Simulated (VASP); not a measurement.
# Adsorption of PH3 on the (0 1 0) face of SnS, part 2 of 5

Wanted: the adsorption energy and geometry of PH3 on the (0 1 0) face of SnS. The molecule starts over a bridge site, donor. The start is a cell from a database of measured crystal structures.

VASP 6.6.1, plane waves and PAW; the level of theory is named at each step.

So far: Set-up; Surface relaxation.

The database entry behind the starting cell lists a temperature of 905 K, so it need not match the best structure at ambient conditions.

### 2. Surface relaxation (continued)

Level of this step: RPBE with D3(BJ); plane waves and PAW (Sn, S) (VASP).

The steps of the relaxation:

```tsv
step	energy less that of the first step (eV)	largest force (eV/Å)
1	0.0000	0.9789
2	-0.1884	0.8059
3	-0.3767	0.5258
4	-0.3798	0.6221
5	-0.4884	0.5923
6	-0.7723	0.4936
7	-1.1292	0.4818
8	-0.7015	0.8387
9	-1.1806	0.5525
10	-1.4124	0.4958
11	-1.5875	0.6800
12	-1.7274	0.6173
13	-2.0382	0.5689
14	-2.0630	0.8980
15	-2.1653	0.5128
16	-2.2351	0.0866
17	-2.2371	0.0508
18	-2.2372	0.0530
19	-2.2380	0.0292
```

The atoms that moved most (Å):

```tsv
atom	dx	dy	dz	length
Sn13	0.000	0.000	-0.841	0.841
Sn14	0.000	0.000	-0.841	0.841
Sn15	0.000	0.000	-0.841	0.841
Sn16	0.000	0.000	-0.841	0.841
S25	0.000	0.000	-0.712	0.712
S26	0.000	0.000	-0.712	0.712
S27	0.000	0.000	-0.712	0.712
S28	0.000	0.000	-0.712	0.712
```

The relaxed structure:

```xyz
32
Lattice="8.2960 0.0000 0.0000 0.0000 8.3540 0.0000 0.0000 0.0000 27.5060" Properties=species:S:1:pos:R:3
Sn    6.2220    1.0442    7.4800
Sn    6.2220    5.2212    7.4800
Sn    2.0740    1.0442    7.4800
Sn    2.0740    5.2212    7.4800
Sn    4.1480    3.1327   10.4648
Sn    4.1480    7.3097   10.4648
Sn    0.0000    3.1327   10.4648
Sn    0.0000    7.3097   10.4648
Sn    0.0000    1.0442   12.7717
Sn    0.0000    5.2212   12.7717
Sn    4.1480    1.0442   12.7717
Sn    4.1480    5.2212   12.7717
Sn    6.2220    3.1327   15.3641
Sn    6.2220    7.3097   15.3641
Sn    2.0740    3.1327   15.3641
Sn    2.0740    7.3097   15.3641
S     4.1480    3.1327    7.8359
S     4.1480    7.3097    7.8359
S     0.0000    3.1327    7.8359
S     0.0000    7.3097    7.8359
S     6.2220    1.0442   10.1089
S     6.2220    5.2212   10.1089
S     2.0740    1.0442   10.1089
S     2.0740    5.2212   10.1089
S     6.2220    3.1327   12.8643
S     6.2220    7.3097   12.8643
S     2.0740    3.1327   12.8643
S     2.0740    7.3097   12.8643
S     0.0000    1.0442   15.2882
S     0.0000    5.2212   15.2882
S     4.1480    1.0442   15.2882
S     4.1480    5.2212   15.2882
```

A gap read on the k-mesh alone can miss the band edges.

Numbers from this step:

```yaml
electronic_cycles: 245
electrons: 160
free_energy_toten: -171.6624 eV
fermi_energy: -0.6048 eV
metallic: no
dipole_moment: 0, 0, -0.006846 e·Å
gap_on_the_k_mesh: 0.8115 eV
least_direct_gap_on_the_k_mesh: 0.8115 eV
```

The run ended after 19 ionic steps, 2.238 eV below its first step, once the forces on the free atoms met EDIFFG = -0.03.

### 3. Vacuum level and density of states

A static run writes the electrostatic potential without exchange and correlation (LVHAR), which is flat in the vacuum and gives the level to count from. The dipole correction cancels the field that unlike faces would set up across the vacuum.

File INCAR:

```
SYSTEM = SnS
PREC = Normal
ENCUT = 300
EDIFF = 1E-06
NELM = 120
ISMEAR = 0
SIGMA = 0.05
LREAL = Auto
ALGO = Fast
GGA = RP
IVDW = 12
NBANDS = 102
LORBIT = 11
LWAVE = .FALSE.
LCHARG = .TRUE.
IDIPOL = 3
LDIPOL = .TRUE.
DIPOL = 0.5 0.5 0.419
LVHAR = .TRUE.
LVACPOTAV = .TRUE.
LELF = .TRUE.
NEDOS = 1500
```

File POSCAR:

```
SnS
1.0
    8.2960000000      0.0000000000      0.0000000000
    0.0000000000      8.3540000000      0.0000000000
    0.0000000000      0.0000000000     27.5060000000
Sn S
16 16
Direct
    0.7500000000      0.1250000000      0.2719406700
    0.7500000000      0.6250000000      0.2719406700
    0.2500000000      0.1250000000      0.2719406700
    0.2500000000      0.6250000000      0.2719406700
    0.5000000000      0.3750000000      0.3804551700
    0.5000000000      0.8750000000      0.3804551700
    0.0000000000      0.3750000000      0.3804551700
    0.0000000000      0.8750000000      0.3804551700
    0.0000000000      0.1250000000      0.4643256253
    0.0000000000      0.6250000000      0.4643256253
    0.5000000000      0.1250000000      0.4643256253
    0.5000000000      0.6250000000      0.4643256253
    0.7500000000      0.3750000000      0.5585714350
    0.7500000000      0.8750000000      0.5585714350
    0.2500000000      0.3750000000      0.5585714350
    0.2500000000      0.8750000000      0.5585714350
    0.5000000000      0.3750000000      0.2848789400
    0.5000000000      0.8750000000      0.2848789400
    0.0000000000      0.3750000000      0.2848789400
    0.0000000000      0.8750000000      0.2848789400
    0.7500000000      0.1250000000      0.3675169100
    0.7500000000      0.6250000000      0.3675169100
    0.2500000000      0.1250000000      0.3675169100
    0.2500000000      0.6250000000      0.3675169100
    0.7500000000      0.3750000000      0.4676893216
    0.7500000000      0.8750000000      0.4676893216
    0.2500000000      0.3750000000      0.4676893216
    0.2500000000      0.8750000000      0.4676893216
    0.0000000000      0.1250000000      0.5558147238
    0.0000000000      0.6250000000      0.5558147238
    0.5000000000      0.1250000000      0.5558147238
    0.5000000000      0.6250000000      0.5558147238
```

File KPOINTS:

```
Automatic mesh
0
Gamma
2 2 1
0 0 0
```

Potentials, in the order of the species: Sn and S (PBE family, release 64).

Run with:

```bash
$ export OMP_NUM_THREADS=5
$ mpirun -np 1 vasp_std
```

Output:

```text
[banner, memory and clock lines left out]
running    1 mpi-ranks, on    1 nodes
 distrk:  each k-point on    1 cores,    1 groups
 distr:  one band on    1 cores,    1 groups
 Offloading initialized ...    1 GPUs detected
 POSCAR found type information on POSCAR SnS
 POSCAR found :  2 types and      32 ions
 [... a notice as in an earlier step ...]

 LDA part: xc-table for (Slater+PW92), standard interpolation
 POSCAR, INCAR and KPOINTS ok, starting setup
 FFT: planning ... GRIDC
 FFT: planning ... GRID_SOFT
 FFT: planning ... GRID
 WAVECAR not read
 entering main loop
       N       E                     dE             d eps       ncg     rms          rms(c)
DAV:   1     0.957978875867E+03    0.95798E+03   -0.39741E+04   856   0.753E+02
DAV:   2     0.326501977349E+02   -0.92533E+03   -0.89271E+03  1152   0.179E+02
DAV:   3    -0.124233333653E+03   -0.15688E+03   -0.15382E+03   928   0.772E+01
DAV:   4    -0.134615798471E+03   -0.10382E+02   -0.10300E+02  1128   0.210E+01
DAV:   5    -0.134931099450E+03   -0.31530E+00   -0.31470E+00  1056   0.385E+00    0.251E+01
RMM:   6    -0.128275184107E+03    0.66559E+01   -0.15297E+01   846   0.653E+00    0.164E+01
RMM:   7    -0.128955848614E+03   -0.68066E+00   -0.17535E+01   898   0.626E+00    0.562E+00
RMM:   8    -0.128369214490E+03    0.58663E+00   -0.47478E+00   851   0.418E+00    0.159E+00
RMM:   9    -0.128296395147E+03    0.72819E-01   -0.33614E-01   978   0.145E+00    0.487E-01
RMM:  10    -0.128306796098E+03   -0.10401E-01   -0.18059E-01  1127   0.641E-01    0.425E-01
RMM:  11    -0.128300569402E+03    0.62267E-02   -0.97354E-02   962   0.533E-01    0.321E-01
RMM:  12    -0.128296312325E+03    0.42571E-02   -0.89559E-03   996   0.224E-01    0.216E-01
RMM:  13    -0.128295790625E+03    0.52170E-03   -0.65738E-03  1039   0.142E-01    0.498E-02
RMM:  14    -0.128296668753E+03   -0.87813E-03   -0.37379E-03  1128   0.939E-02    0.841E-02
RMM:  15    -0.128297621704E+03   -0.95295E-03   -0.77530E-04  1256   0.455E-02    0.922E-02
RMM:  16    -0.128298062382E+03   -0.44068E-03   -0.38204E-04   978   0.348E-02    0.351E-02
RMM:  17    -0.128298853162E+03   -0.79078E-03   -0.71581E-04  1051   0.414E-02    0.346E-02
RMM:  18    -0.128299044800E+03   -0.19164E-03   -0.53034E-05   998   0.158E-02    0.204E-02
RMM:  19    -0.128299226274E+03   -0.18147E-03   -0.45012E-05   989   0.112E-02    0.689E-03
RMM:  20    -0.128299326166E+03   -0.99892E-04   -0.12915E-05   902   0.587E-03    0.417E-03
RMM:  21    -0.128299355470E+03   -0.29304E-04   -0.33675E-06   740   0.317E-03    0.668E-03
RMM:  22    -0.128299391247E+03   -0.35778E-04   -0.49257E-06   752   0.307E-03    0.325E-03
RMM:  23    -0.128299397323E+03   -0.60753E-05   -0.34355E-06   750   0.289E-03    0.405E-03
RMM:  24    -0.128299408601E+03   -0.11278E-04   -0.68781E-07   625   0.148E-03    0.356E-03
RMM:  25    -0.128299414110E+03   -0.55093E-05   -0.14903E-06   645   0.185E-03    0.352E-04
RMM:  26    -0.128299419965E+03   -0.58551E-05   -0.56144E-07   509   0.125E-03    0.105E-03
RMM:  27    -0.128299420937E+03   -0.97152E-06   -0.16522E-07   393   0.836E-04
|                                                                             |
|           W    W    AA    RRRRR   N    N  II  N    N   GGGG   !!!           |
|           W    W   A  A   R    R  NN   N  II  NN   N  G    G  !!!           |
|           W    W  A    A  R    R  N N  N  II  N N  N  G       !!!           |
|           W WW W  AAAAAA  RRRRR   N  N N  II  N  N N  G  GGG   !            |
|           WW  WW  A    A  R   R   N   NN  II  N   NN  G    G                |
|           W    W  A    A  R    R  N    N  II  N    N   GGGG   !!!           |
|                                                                             |
|     Did not find any points to average over, which means that no vacuum     |
|     field-free region was found. Please increase the size of  your cell     |
|     in the dimension of the dipole correction to obtain accurate            |
|     workfunction values.                                                    |
|                                                                             |

   1 F= -.17166247E+03 E0= -.17166247E+03  d E =-.233283E-11
```

Wall time 68 s (1 × NVIDIA H100 80GB HBM3, 81559 MiB with 1 MPI rank of AMD EPYC 7R13 (Zen 3), card shared with another run, shared host); peak memory 2 GiB.

Parts of OUTCAR (step 3):

```text
 Subroutine GETGRP returns: Found  4 space group operations
 (whereof  2 operations were pure point group operations)

The static configuration has the point symmetry C_1h.
 The point group associated with its full space group is C_2v.

 Found      4 irreducible k-points:

   NELECT =     160.0000    total number of electrons

 dipolmoment           0.000000      0.000000     -0.006284 electrons x Angstroem

 E-fermi :  -0.6174

 k-point     1 :       0.0000    0.0000    0.0000
  band No.  band energies     occupation
    ...
     76      -1.1684      2.00000
     77      -1.0612      2.00000
     78      -0.9404      2.00000
     79      -0.9264      2.00000
     80      -0.8510      2.00000
     81      -0.0393      0.00000
     82       0.5893      0.00000
     83       0.6450      0.00000
     84       0.6882      0.00000
     85       0.8729      0.00000
    ...

 k-point     2 :       0.5000    0.0000    0.0000
  band No.  band energies     occupation
    ...
     76      -1.6508      2.00000
     77      -1.3758      2.00000
     78      -1.3758      2.00000
     79      -1.2690      2.00000
     80      -1.2690      2.00000
     81       1.0471      0.00000
     82       1.0471      0.00000
     83       1.3088      0.00000
     84       1.3088      0.00000
     85       1.3324      0.00000
    ...

 Edisp (eV)  -43.36305

  Total     -53.23134   -51.41513   -15.94013     0.00000     0.00000     0.00000
  in kB     -44.73911   -43.21264   -13.39713     0.00000     0.00000     0.00000
  external pressure =      -33.78 kB  Pullay stress =        0.00 kB

 POSITION                                       TOTAL-FORCE (eV/Angst)
 -----------------------------------------------------------------------------------
      6.22200      1.04425      7.48000        -0.000000     -0.000000      0.935304
      6.22200      5.22125      7.48000         0.000000     -0.000000      0.935304
      2.07400      1.04425      7.48000         0.000000     -0.000000      0.935304
      2.07400      5.22125      7.48000         0.000000     -0.000000      0.935304
      4.14800      3.13275     10.46480        -0.000000      0.000000     -1.081094
      4.14800      7.30975     10.46480         0.000000     -0.000000     -1.081094
      0.00000      3.13275     10.46480        -0.000000      0.000000     -1.081094
      0.00000      7.30975     10.46480        -0.000000      0.000000     -1.081094
      0.00000      1.04425     12.77174         0.000000      0.000000     -0.030747
      0.00000      5.22125     12.77174        -0.000000     -0.000000     -0.030747
      4.14800      1.04425     12.77174         0.000000     -0.000000     -0.030747
      4.14800      5.22125     12.77174         0.000000     -0.000000     -0.030747
      6.22200      3.13275     15.36407        -0.000000     -0.000000     -0.011704
      6.22200      7.30975     15.36407        -0.000000     -0.000000     -0.011704
      2.07400      3.13275     15.36407        -0.000000     -0.000000     -0.011704
      2.07400      7.30975     15.36407        -0.000000     -0.000000     -0.011704
      4.14800      3.13275      7.83588        -0.000000      0.000000      0.350890
      4.14800      7.30975      7.83588        -0.000000      0.000000      0.350890
      0.00000      3.13275      7.83588        -0.000000      0.000000      0.350890
      0.00000      7.30975      7.83588        -0.000000     -0.000000      0.350890
      6.22200      1.04425     10.10892         0.000000     -0.000000     -0.152671
      6.22200      5.22125     10.10892         0.000000      0.000000     -0.152671
      2.07400      1.04425     10.10892        -0.000000      0.000000     -0.152671
      2.07400      5.22125     10.10892        -0.000000     -0.000000     -0.152671
      6.22200      3.13275     12.86426        -0.000000     -0.000000     -0.015363
      6.22200      7.30975     12.86426        -0.000000      0.000000     -0.015363
      2.07400      3.13275     12.86426         0.000000      0.000000     -0.015363
      2.07400      7.30975     12.86426        -0.000000     -0.000000     -0.015363
      0.00000      1.04425     15.28824         0.000000     -0.000000      0.005384
      0.00000      5.22125     15.28824         0.000000     -0.000000      0.005384
      4.14800      1.04425     15.28824        -0.000000     -0.000000      0.005384
      4.14800      5.22125     15.28824        -0.000000     -0.000000      0.005384
 -----------------------------------------------------------------------------------
    total drift:                               -0.000000     -0.000000     -0.155441

  FREE ENERGIE OF THE ION-ELECTRON SYSTEM (eV)
  ---------------------------------------------------
  free  energy   TOTEN  =      -171.6624702165 eV

  energy  without entropy=     -171.6624702165  energy(sigma->0) =     -171.66247022

 vacuum level on the upper side and lower side of the slab         3.676         3.692

 total charge
# of ion       s       p       d       tot
------------------------------------------
    1        1.613   0.950   0.119   2.682
    2        1.613   0.950   0.119   2.682
    3        1.613   0.950   0.119   2.682
    4        1.613   0.950   0.119   2.682
    5        1.592   1.033   0.167   2.793
    6        1.592   1.033   0.167   2.793
    7        1.592   1.033   0.167   2.793
    8        1.592   1.033   0.167   2.793
    9        1.590   1.099   0.184   2.872
   10        1.590   1.099   0.184   2.872
   11        1.590   1.099   0.184   2.872
   12        1.590   1.099   0.184   2.872
   13        1.615   1.033   0.145   2.793
   14        1.615   1.033   0.145   2.793
   15        1.615   1.033   0.145   2.793
   16        1.615   1.033   0.145   2.793
   17        1.355   2.342   0.000   3.697
   18        1.355   2.342   0.000   3.697
   19        1.355   2.342   0.000   3.697
   20        1.355   2.342   0.000   3.697
   21        1.358   2.342   0.000   3.700
   22        1.358   2.342   0.000   3.700
   23        1.358   2.342   0.000   3.700
   24        1.358   2.342   0.000   3.700
   25        1.364   2.355   0.000   3.720
   26        1.364   2.355   0.000   3.720
   27        1.364   2.355   0.000   3.720
   28        1.364   2.355   0.000   3.720
   29        1.361   2.351   0.000   3.711
   30        1.361   2.351   0.000   3.711
   31        1.361   2.351   0.000   3.711
   32        1.361   2.351   0.000   3.711
--------------------------------------------------
tot         47.394  54.018   2.463 103.875

[... 6 parts as in an earlier step ...]

[... 4 further parts left out ...]
```

This step gave:

```
electronic cycles                                 : 27
free energy (TOTEN)                               : -171.6625 eV
Fermi energy                                      : -0.6174 eV
dipole moment                                     : 0, 0, -0.006284 e·Å
vacuum levels                                     : 3.676, 3.692 eV
ionisation potentials of the upper and lower face : 4.527, 4.543 eV
electron affinities of the upper and lower face   : 3.715, 3.731 eV
gap on the k-mesh                                 : 0.8117 eV
least direct gap on the k-mesh                    : 0.8117 eV
```

The density of states has structure finer than the step of the table below, so its rows give means over 0.5 eV, whole bins alone (the curve runs from -12.0 to 4.58 eV). Peaks (eV: height): total -11.59: 46.1, -2.99: 40.5, -2.03: 39.7, 3.16: 55.4; Sn s -7.67: 12.1, -7.16: 12.9, -6.39: 18.8, -5.88: 10.6; Sn p 1.75: 13.7, 2.78: 13.1, 3.16: 25.2, 3.42: 13.8; S s -11.91: 13.0, -11.59: 30.3; S p -2.99: 14.4, -1.90: 14.7, -1.45: 15.8, -1.26: 15.5.

Means over bins of 0.064 eV. Density of states against energy, zero at the valence-band top; means over each step; values in states/eV/cell:

```tsv
energy (eV)	total	Sn s	Sn p	S s	S p
-11.5	12.3	0.141	0.275	8.01	0.0137
-11.0	0	0	0	0	0
-10.5	0	0	0	0	0
-10.0	0	0	0	0	0
-9.5	0	0	0	0	0
-9.0	0	0	0	0	0
-8.5	1.00	0.559	0.0275	0.0400	0.0773
-8.0	4.32	2.43	0.178	0.164	0.354
-7.5	8.20	4.67	0.179	0.257	0.819
-7.0	7.98	4.28	0.207	0.312	0.896
-6.5	21.4	11.7	0.584	0.923	2.27
-6.0	14.3	7.20	0.461	0.982	1.73
-5.5	4.98	2.47	0.158	0.547	0.557
-5.0	3.01	0.707	0.409	0.204	0.592
-4.5	8.83	0.926	1.74	0.253	2.17
-4.0	20.3	0.797	4.49	0.187	5.81
-3.5	16.8	0.502	3.41	0.0586	5.40
-3.0	20.1	0.245	3.72	0.176	7.18
-2.5	20.0	0.377	2.90	0.113	7.53
-2.0	28.5	1.44	3.68	0.124	11.3
-1.5	26.4	1.70	2.85	0.0803	10.9
-1.0	27.0	4.08	3.54	0.282	9.15
-0.5	16.2	2.59	1.78	0.190	5.98
0.0	7.32	1.81	0.584	0.0484	2.41
0.5	0.149	0	0.0946	0	0.00715
1.0	0.879	2.1e-4	0.554	0.00132	0.0437
1.5	8.38	0.195	3.83	0.379	0.679
2.0	21.3	0.904	9.47	0.785	1.62
2.5	16.9	0.258	7.50	0.738	1.89
3.0	22.1	0.401	10.3	0.315	2.17
3.5	18.1	0.432	6.56	0.229	2.55
4.0	0.436	0.0136	0.144	0.00971	0.0811
```

The planar average of the electrostatic potential oscillates, so the rows of the table below give means over windows of 1 Å about each position, cut where the curve ends. Its maxima inside the range that stand out by 2 % of the span (Å: eV): 8.9: 2.48, 11.6: 0.529, 14.1: 1.24. Its minima: 7.8: -12.8, 10.2: -12.9, 12.8: -13.9, 15.2: -13.7.

Zero at the Fermi level. Planar average of the electrostatic potential against height; means over each step:

```tsv
height (Å)	planar average of the electrostatic potential (eV)
0	4.31
1	4.31
2	4.31
3	4.31
4	4.31
5	4.25
6	3.36
7	-4.43
8	-9.35
9	1.14
10	-9.92
11	-4.31
12	-3.41
13	-11.3
14	-0.521
15	-9.94
16	-4.60
17	3.61
18	4.25
19	4.29
20	4.29
21	4.30
22	4.30
23	4.30
24	4.30
25	4.30
26	4.31
27	4.31
```

Density of states in the PAW spheres, an atom over height of the layer and energy from the Fermi level.

Values in states/eV, 22 rows by 8 columns, each cell a mean:
```
0.00 0.00 0.00 0.06 0.08 0.00 0.01 0.00
0.00 0.00 0.01 0.02 0.01 0.00 0.00 0.00
0.40 0.59 0.38 0.40 0.20 0.17 0.19 0.18
0.25 0.38 0.35 0.24 0.26 0.30 0.36 0.33
0.42 0.50 0.46 0.51 0.53 0.55 0.52 0.54
0.41 1.24 1.17 0.45 0.51 0.41 0.50 0.28
0.38 0.46 0.77 0.18 0.18 0.64 0.46 0.35
0.47 0.51 0.59 0.25 0.25 0.65 0.82 0.51
0.36 0.63 0.52 0.26 0.21 0.51 0.40 0.20
0.20 0.40 0.22 0.22 0.28 0.42 0.72 0.29
0.17 0.32 0.21 0.29 0.37 0.60 0.53 0.28
0.18 0.25 0.35 0.38 0.28 0.38 0.34 0.24
0.18 0.27 0.40 0.42 0.44 0.37 0.37 0.32
0.16 0.10 0.13 0.18 0.28 0.34 0.20 0.24
0.04 0.04 0.03 0.09 0.06 0.05 0.07 0.07
0.13 0.04 0.04 0.09 0.11 0.07 0.08 0.08
0.43 0.11 0.12 0.28 0.15 0.05 0.06 0.06
0.61 0.16 0.15 0.44 0.39 0.17 0.14 0.39
1.09 0.18 0.16 0.62 0.66 0.30 0.31 1.05
0.37 0.07 0.07 0.30 0.17 0.11 0.08 0.44
0.07 0.02 0.06 0.25 0.38 0.12 0.08 0.38
0.12 0.02 0.10 0.45 0.62 0.15 0.06 0.35
```
Columns: height of the layer (Å) from 7.5 to 15.4 (not evenly spaced); rows upwards: energy from the Fermi level (eV) from -7.9 to 0.5.

Force (size) by element, in eV/Å:

```tsv
element	atoms	mean	spread (r.m.s.)	least	largest
Sn	16	0.51	0.50	0.01	1.08
S	16	0.13	0.14	0.01	0.35
```

The atoms with the largest values:

```tsv
atom	x, y, z (Å)	force (eV/Å)
Sn8	0.00, 7.31, 10.46	0.00, 0.00, -1.08
Sn7	0.00, 3.13, 10.46	0.00, 0.00, -1.08
Sn6	4.15, 7.31, 10.46	0.00, 0.00, -1.08
Sn5	4.15, 3.13, 10.46	0.00, 0.00, -1.08
Sn4	2.07, 5.22, 7.48	0.00, 0.00, 0.94
Sn3	2.07, 1.04, 7.48	0.00, 0.00, 0.94
Sn2	6.22, 5.22, 7.48	0.00, 0.00, 0.94
Sn1	6.22, 1.04, 7.48	0.00, 0.00, 0.94
```

Valence density in the ca plane at fractional y = 0.125, with atoms of Sn and S within 0.2 Å of it. It is the smooth field of the valence electrons, not physical close to the nuclei.

Ten even steps from '0' (0.0 e/Å³) to '9' (1.1 e/Å³), each cell a mean:
```
00000000000000011112210123597696200000000000
00000011110011111112221222368974100000000000
00001122111123443111122111124432100000000000
00001221122246896311111110111111000000000000
00012210012369669521000000000000000000000000
00012210012379349521000000000000000000000000
00011221112258898411011100011110000000000000
00001222211124664211111111112221000000000000
00000111111112222111222211246652100000000000
00000001100000111112211123489995200000000000
00000000000000000112200023695287210000000000
00000000000000011112210123597696200000000000
00000011110011111112221222368974100000000000
00001122111123443111122111124432100000000000
00001221122246896311111110111111000000000000
00012210012369669521000000000000000000000000
00012210012379349521000000000000000000000000
00011221112258898411011100011110000000000000
00001222211124664211111111112221000000000000
00000111111112222111222211246652100000000000
00000001100000111112211123489995200000000000
00000000000000000112200023695287210000000000
```
Columns run along c (16.0 Å, from fractional 0.18 to 0.76 of the cell), rows up along a (8.3 Å). Atoms in or near the plane, at fractional coordinates: Sn at (0.27, 0.75), Sn at (0.27, 0.25), Sn at (0.46, 0.00), Sn at (0.46, 0.50), S at (0.37, 0.75), S at (0.37, 0.25), S at (0.56, 0.00), S at (0.56, 0.50).

(Continued in part 3 of 5.)

[Lines on the potential files, build, host, timing and source positions are cut from VASP's logs without a mark.]

[Logs are printed without paths, hosts, clocks, repeated set-up lines and the standing remarks that a program may print on its own settings, such as how far it seeks lower states.]

[Hosts, paths, dates, database ids (printed as entryN), source tags and the programs' standing remarks are cut or masked in the printed files.]

[Runs that stopped without an error message from VASP are left out.]

[In band tables of VASP the shares of atoms and orbitals are scaled to a sum of 1 inside the atoms' spheres.]
